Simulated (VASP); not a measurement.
A run of VASP 6.6.1:

The input INCAR:

```
PREC = Accurate
ENCUT = 520
EDIFF = 1E-6
ISMEAR = 0
SIGMA = 0.02
LREAL = F
LASPH = T
NELM = 60
ALGO = Fast
ISIF = 2
LWAVE = F
LCHARG = F
```

KPOINTS

```
regular mesh
0
Gamma
  6 6 6
```

POSCAR

```
Cd2GaCuTe4
1.0
   -3.1694320000      3.1694320000      6.3563050000
    3.1694320000     -3.1694320000      6.3563050000
    3.1694320000      3.1694320000     -6.3563050000
Te Cd Ga Cu
4 2 1 1
Direct
    0.8651470000      0.3583080000      0.0000000000
    0.1348530000      0.1348530000      0.4931610000
    0.3583080000      0.8651470000      0.0000000000
    0.6416920000      0.6416920000      0.5068390000
    0.2500000000      0.7500000000      0.5000000000
    0.7500000000      0.2500000000      0.5000000000
    0.5000000000      0.5000000000      0.0000000000
    0.0000000000      0.0000000000      0.0000000000
```

Potentials or basis: VASP PAW LDA potentials, release 64 (Te, Cd, Ga_d, Cu).

Run with:

```bash
$ cat potpaw_LDA.64/Te/POTCAR potpaw_LDA.64/Cd/POTCAR potpaw_LDA.64/Ga_d/POTCAR potpaw_LDA.64/Cu/POTCAR > POTCAR
$ mpirun -np 1 vasp_std > vasp.out
```

Hardware: 1 thread of Intel(R) Xeon(R) Platinum 8259CL CPU @ 2.50GHz (Skylake/Cascade Lake) (shared host).

Question: How long does it take, and how much memory?

Answer: It took 25 min on 1 thread of Intel(R) Xeon(R) Platinum 8259CL CPU @ 2.50GHz (Skylake/Cascade Lake) (shared host), peak memory 0.61 GiB. Counts: scf iterations 28, k points 30.
